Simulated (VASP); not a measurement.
# PbS (P1) in VASP: single point with PBE

Aim: the single point of PbS with PBE.

All numbers are computed with VASP 6.6.1; they aren't measurements. Logs are shortened: lines on timing, memory, paths and dates and some standing lists are left out, and cuts for length are marked.

**1. The cell of the first run**

The typed cell holds 16 atoms: a = 8.388 Å, b = 8.388 Å, c = 8.388 Å, α = 60.00°, β = 60.00°, γ = 60.00°.

**2. Single point, PBE (atoms displaced as by thermal motion)**

The input, INCAR:

```
PREC = Accurate
ENCUT = 520
EDIFF = 1E-7
ISMEAR = 0
SIGMA = 0.01
LREAL = Auto
LASPH = T
NELM = 60
ALGO = Normal
ISIF = 2
LWAVE = F
LCHARG = F
GGA = PE
NBANDS = 94
```

The input, KPOINTS:

```
Automatic mesh
0
Gamma
  3 3 3
```

The input, POSCAR:

```
PbS
1.0
    0.0000000000      5.9315000000      5.9315000000
    5.9315000000      0.0000000000      5.9315000000
    5.9315000000      5.9315000000      0.0000000000
Pb S
8 8
Direct
   -0.0026026176      0.0202398738     -0.0228456752
    0.5142979252     -0.0183099601      0.0328323059
    0.0198556088      0.4987541130     -0.0237298850
    0.4966681061      0.4982807391     -0.0174736014
   -0.0381879236     -0.0208215647      0.5024032941
    0.4724246027      0.0080986996      0.5062116692
    0.0018596800      0.5308319034      0.5062915495
    0.5179173485      0.4885248876      0.5028717940
    0.2520606928      0.2932809696      0.2576824099
    0.7403606971      0.2572715437      0.2504464562
    0.2804235524      0.7236698643      0.2914885564
    0.7819356910      0.7291962908      0.2428634150
    0.2930272007      0.2218902224      0.7515006658
    0.7958521543      0.2280621135      0.7675947164
    0.2473200998      0.7428686567      0.7721853241
    0.7238476827      0.7675766543      0.7530902138
```

Potentials or basis: VASP PAW PBE potentials, release 64 (Pb_d, S).

Command:

```console
$ cat potpaw_PBE.64/Pb_d/POTCAR potpaw_PBE.64/S/POTCAR > POTCAR
$ mpirun -np 1 vasp_std > vasp.out
```

OUTCAR:

```text
PREC = Accurate
   ENCUT = 520
   EDIFF = 1E-7
   ISMEAR = 0
   LREAL = Auto
   LASPH = T
   NELM = 60
   ISIF = 2
   GGA = PE

 ion  position               nearest neighbor table
   1  0.997  0.020  0.977-  14 2.44  15 2.88  13 2.98  12 3.02  10 3.03   6 3.97   2 4.00   3 4.11
                             4 4.11   5 4.11   7 4.13
   2  0.514  0.982  0.033-  12 2.85  11 2.92  16 2.96  13 2.99  14 3.13   9 3.20   6 3.92   1 4.00
                             8 4.04   4 4.07
   3  0.020  0.499  0.976-  15 2.81  12 2.95  13 2.99   9 3.08  16 3.10  10 3.10   7 3.89   4 4.02
                             5 4.03   8 4.08   1 4.11
   4  0.497  0.498  0.983-   9 2.71  15 2.73  14 2.93  16 2.95  10 3.04  11 3.22   8 3.98   3 4.02
                             2 4.07   1 4.11   7 4.14
   5  0.962  0.979  0.502-  16 2.68  10 2.83  11 2.86  14 3.14  15 3.31   7 3.59   6 3.97   8 4.03
                             3 4.03   1 4.11
   6  0.472  0.008  0.506-  13 2.76   9 2.82  15 2.92  16 2.96  10 3.07  12 3.23   2 3.92   1 3.97
                             5 3.97
   7  0.002  0.531  0.506-  11 2.82  16 2.88   9 2.88  12 2.90  14 3.05  13 3.21   5 3.59   3 3.89
                             1 4.13   4 4.14
   8  0.518  0.489  0.503-  11 2.67  10 2.87  13 2.92  12 3.00  15 3.11  14 3.22   4 3.98   5 4.03
                             2 4.04   3 4.08
   9  0.252  0.293  0.258-   4 2.71   6 2.82   7 2.88   3 3.08   2 3.20
  10  0.740  0.257  0.250-   5 2.83   8 2.87   1 3.03   4 3.04   6 3.07   3 3.10
  11  0.280  0.724  0.291-   8 2.67   7 2.82   5 2.86   2 2.92   4 3.22
  12  0.782  0.729  0.243-   2 2.85   7 2.90   3 2.95   8 3.00   1 3.02   6 3.23
  13  0.293  0.222  0.752-   6 2.76   8 2.92   1 2.98   3 2.99   2 2.99   7 3.21
  14  0.796  0.228  0.768-   1 2.44   4 2.93   7 3.05   2 3.13   5 3.14   8 3.22
  15  0.247  0.743  0.772-   4 2.73   3 2.81   1 2.88   6 2.92   8 3.11   5 3.31
  16  0.724  0.768  0.753-   5 2.68   7 2.88   4 2.95   6 2.96   2 2.96   3 3.10

  LATTYP: Found a face centered cubic cell.
 ALAT       =    11.8630000000

  Lattice vectors:

 A1 = (   0.0000000000,   5.9315000000,   5.9315000000)
 A2 = (   5.9315000000,   0.0000000000,   5.9315000000)
 A3 = (   5.9315000000,   5.9315000000,   0.0000000000)

Analysis of symmetry for initial positions (statically):
=====================================================================
 Subroutine PRICEL returns:
 Original cell was already a primitive cell.

 Routine SETGRP: Setting up the symmetry group for a
 face centered cubic supercell.

 Subroutine GETGRP returns: Found  1 space group operations
 (whereof  1 operations were pure point group operations)
 out of a pool of 48 trial point group operations.

The static configuration has the point symmetry C_1 .

Analysis of symmetry for dynamics (positions and initial velocities):
=====================================================================
 Subroutine PRICEL returns:
 Original cell was already a primitive cell.

 Routine SETGRP: Setting up the symmetry group for a
 face centered cubic supercell.

 Subroutine GETGRP returns: Found  1 space group operations
 (whereof  1 operations were pure point group operations)
 out of a pool of 48 trial point group operations.

The dynamic configuration has the point symmetry C_1 .

 Subroutine INISYM returns: Found  1 space group operations
 (whereof  1 operations are pure point group operations),
 and found     1 'primitive' translations

----------------------------------------------------------------------------------------

                                     Primitive cell

  volume of cell :     417.3723

  direct lattice vectors                    reciprocal lattice vectors
     0.000000000  5.931500000  5.931500000    -0.084295709  0.084295709  0.084295709
     5.931500000  0.000000000  5.931500000     0.084295709 -0.084295709  0.084295709
     5.931500000  5.931500000  0.000000000     0.084295709  0.084295709 -0.084295709

  length of vectors
     8.388407745  8.388407745  8.388407745     0.146004451  0.146004451  0.146004451

  position of ions in fractional coordinates (direct lattice)
     0.997397382  0.020239874  0.977154325
     0.514297925  0.981690040  0.032832306
     0.019855609  0.498754113  0.976270115
     0.496668106  0.498280739  0.982526399
     0.961812076  0.979178435  0.502403294
     0.472424603  0.008098700  0.506211669
[... 8 lines left out ...]
     0.247320100  0.742868657  0.772185324
     0.723847683  0.767576654  0.753090214

  ion indices of the primitive-cell ions
   primitive index   ion index
                 1           1
                 2           2
                 3           3
                 4           4
                 5           5
                 6           6
[... 8 lines left out ...]
                15          15
                16          16

----------------------------------------------------------------------------------------

 KPOINTS: Automatic mesh

Automatic generation of k-mesh.
 Grid dimensions read from file:
 generate k-points for:    3    3    3

 Generating k-lattice:

  Cartesian coordinates                     Fractional coordinates (reciprocal lattice)
    -0.028098570  0.028098570  0.028098570     0.333333333  0.000000000  0.000000000
     0.028098570 -0.028098570  0.028098570     0.000000000  0.333333333  0.000000000
     0.028098570  0.028098570 -0.028098570     0.000000000  0.000000000  0.333333333

  Length of vectors
     0.048668150  0.048668150  0.048668150

  Shift w.r.t. Gamma in fractional coordinates (k-lattice)
     0.000000000  0.000000000  0.000000000

 Subroutine IBZKPT returns following result:
 ===========================================

 Found     14 irreducible k-points:

 Following reciprocal coordinates:
            Coordinates               Weight
  0.000000  0.000000  0.000000      1.000000
  0.333333  0.000000  0.000000      2.000000
  0.000000  0.333333  0.000000      2.000000
  0.000000  0.000000  0.333333      2.000000
  0.333333  0.333333  0.333333      2.000000
  0.333333  0.333333  0.000000      2.000000
  0.000000  0.333333  0.333333      2.000000
  0.333333  0.000000  0.333333      2.000000
 -0.333333  0.333333  0.000000      2.000000
  0.000000 -0.333333  0.333333      2.000000
  0.333333  0.000000 -0.333333      2.000000
  0.333333  0.333333 -0.333333      2.000000
 -0.333333  0.333333 -0.333333      2.000000
  0.333333 -0.333333 -0.333333      2.000000
   k-points           NKPTS =     14   k-points in BZ     NKDIM =     14   number of bands    NBANDS=     94
   number of dos      NEDOS =    301   number of ions     NIONS =     16
   total plane-waves  NPLWV = 262144
   dimension x,y,z NGX =    64 NGY =   64 NGZ =   64
   dimension x,y,z NGXF=   128 NGYF=  128 NGZF=  128
   ions per type =               8   8
   NGX,Y,Z   is equivalent  to a cutoff of  12.68, 12.68, 12.68 a.u.
   NGXF,Y,Z  is equivalent  to a cutoff of  25.37, 25.37, 25.37 a.u.
 SYSTEM =  unknown system
   PREC   = accura    normal or accurate (medium, high low for compatibility)
   ISTART =      0    job   : 0-new  1-cont  2-samecut
   ICHARG =      2    charge: 1-file 2-atom 10-const
   ISPIN  =      1    spin polarized calculation?
   LNONCOLLINEAR =      F non collinear calculations
   LSORBIT =      F    spin-orbit coupling
   LASPH  =      T    aspherical Exc in radial PAW
   ENCUT  =  520.0 eV  38.22 Ry    6.18 a.u.  15.60 15.60 15.60*2*pi/ulx,y,z
   NELM   =     60;   NELMIN=  2; NELMDL= -5     # of ELM steps
   EDIFF  = 0.1E-06   stopping-criterion for ELM
   LREAL  =      T    real-space projection
   EDIFFG = 0.1E-05   stopping-criterion for IOM
   NSW    =      0    number of steps for IOM
   IBRION =     -1    ionic relax: 0-MD 1-quasi-New 2-CG
   NFREE  =      0    steps in history (QN), initial steepest desc. (CG)
   ISIF   =      2    stress and relaxation
   ISYM   =      2    0-nonsym 1-usesym 2-fastsym
   POTIM  = 0.5000    time-step for ionic-motion
   TEBEG  =    0.0;   TEEND  =   0.0 temperature during run
   PSTRESS=    0.0 pullay stress
   NELECT =     160.0000    total number of electrons
   NUPDOWN=      -1.0000    fix difference up-down
   EMIN   =  10.00;   EMAX   =-10.00  energy-range for DOS
   EFERMI =   0.00;   METHOD = LEGACY
   ISMEAR =     0;   SIGMA  =   0.01  broadening in eV -4-tet -1-fermi 0-gaus
   EFERMI_NEDOS =   21; number of points for ismear=-14 and -15
   IALGO  =     38    algorithm
   IMIX   =      4    mixing-type and parameters
     AMIX     =   0.40;   BMIX     =  1.00
     AMIX_MAG =   1.60;   BMIX_MAG =  1.00
  volume/ion in A,a.u.               =      26.09       176.04
  Fermi-wavevector in a.u.,A,eV,Ry     =   1.189251  2.247359 19.242973  1.414319
  Thomas-Fermi vector in A             =   2.325363
   LORBIT       =      0    0 simple, 1 ext, 2 COOP (PROOUT), +10 PAW based schemes
   GGA     = PE    functional components
   LHFCALC =     F    Hartree Fock is set to
   AEXX    =    0.0000 exact exchange contribution
   IVDW    =     0    specifies the selected vdW correction
   LEPSILON=     F    determine dielectric tensor
   LRPA    =     F    only Hartree local field effects (RPA)
 non-spin polarized calculation
 Gauss-broadening in eV      SIGMA  =   0.01
  energy-cutoff  :      520.00
  volume of cell :      417.37
 maximum number of plane-waves:     11261
 NGX is ok and might be reduce to    64
   NGX = 31   NGY = 31   NGZ = 31

 number of electron     160.0000004 magnetization

 Free energy of the ion-electron system (eV)
  ---------------------------------------------------
  ext. energy  EPLUGINS =         0.00000000
  ---------------------------------------------------
  free energy    TOTEN  =       -68.72273321 eV

  energy without entropy =      -68.72273321  energy(sigma->0) =      -68.72273321

 E-fermi :   5.8803     XC(G=0):  -9.6599

 val. band max:        5.8377213735   @ k =   0.0000   0.0000   0.0000
 cond. band min:       6.2195433135   @ k =   0.0000   0.0000   0.0000
 fundamental gap:      0.3818219401
 Fermi energy:         5.8803386801

 k-point     1 :       0.0000    0.0000    0.0000
  band No.  band energies     occupation
      1     -11.2721      2.00000
      2     -11.2424      2.00000
      3     -11.1999      2.00000
      4     -11.1904      2.00000
      5     -11.1839      2.00000
      6     -11.1753      2.00000
[... 1319 lines left out ...]
     91       9.2005      0.00000
     92       9.2414      0.00000
 [bands above 92 left out]

------------------------ aborting loop because EDIFF is reached ----------------------------------------

  FORCE on cell =-STRESS in cart. coord.  units (eV):
  Direction    XX          YY          ZZ          XY          YZ          ZX
  --------------------------------------------------------------------------------------
  -------------------------------------------------------------------------------------
  Total        7.4791609     13.9150150     10.2429334     -0.6739090     -0.2527621      0.1759570
  in kB       28.7104407     53.4159135     39.3198028     -2.5869513     -0.9702841      0.6754506
  external PRESSURE =      40.4820523 kB  Pullay stress =       0.0000000 kB

 VOLUME and BASIS-vectors are now :
 -----------------------------------------------------------------------------
  energy-cutoff  :      520.00
  volume of cell :      417.37
      direct lattice vectors                 reciprocal lattice vectors
     0.000000000  5.931500000  5.931500000    -0.084295709  0.084295709  0.084295709
     5.931500000  0.000000000  5.931500000     0.084295709 -0.084295709  0.084295709
     5.931500000  5.931500000  0.000000000     0.084295709  0.084295709 -0.084295709

 POSITION                                       TOTAL-FORCE (eV/Angst)
 -----------------------------------------------------------------------------------
      5.91604     11.71205      6.03612         0.160746      2.201569     -0.159769
      6.01764      3.24530      8.87345         0.094386     -0.358216      0.015027
      8.74911      5.90852      3.07613         0.405263      0.285025     -0.437204
      8.78341      8.77384      5.90154         0.280655      0.591651      0.110306
      8.78800      8.68499     11.51299         0.481510      0.139389      1.150119
      3.05063      5.80478      2.85022        -0.278149     -0.072260      0.282143
[... 8 lines left out ...]
      8.98654      6.04720      5.87330        -0.241945     -0.597445      0.122135
      9.01984      8.76046      8.84638         0.274662      0.528420      0.045240
 -----------------------------------------------------------------------------------
    total drift:                                0.004237      0.006849      0.004010

  FREE ENERGIE OF THE ION-ELECTRON SYSTEM (eV)
  ---------------------------------------------------
  free  energy   TOTEN  =       -68.7227332115 eV

  energy  without entropy=      -68.7227332115  energy(sigma->0) =      -68.72273321
```

It took 11 min on 1 thread of Intel Xeon 6975P-C (Granite Rapids), shared host; peak memory 0.74 GiB.

What came out:

| Item | Value |
| --- | --- |
| Free energy | -68.7227 eV |
| Pressure | 4.0 GPa |
| Largest force | 2.213 eV/Å |
| Band gap on the k mesh | 0.38 eV |

Forces in eV/Å, atoms in the order of the input:
```
Pb   0.161  2.202 -0.160
Pb   0.094 -0.358  0.015
Pb   0.405  0.285 -0.437
Pb   0.281  0.592  0.110
Pb   0.482  0.139  1.150
Pb  -0.278 -0.072  0.282
Pb  -0.814 -0.051 -0.451
Pb  -0.128  0.338  0.096
S   -0.550 -0.393 -0.801
S   -0.045  0.346 -0.024
S   -0.143 -0.685  0.296
S    0.152  0.089  0.011
S    0.451 -0.205 -0.053
S   -0.100 -2.157 -0.202
S   -0.242 -0.597  0.122
S    0.275  0.528  0.045
```

Caveat: the cell differs from its parent crystal (atoms displaced as by thermal motion); the cell stands under pressure; spin-orbit coupling is left out, which moves the levels of the heavy elements; forces of over 1 eV/Å act on the atoms, so gaps and moduli don't describe the material at rest. A k mesh can miss the band edges.
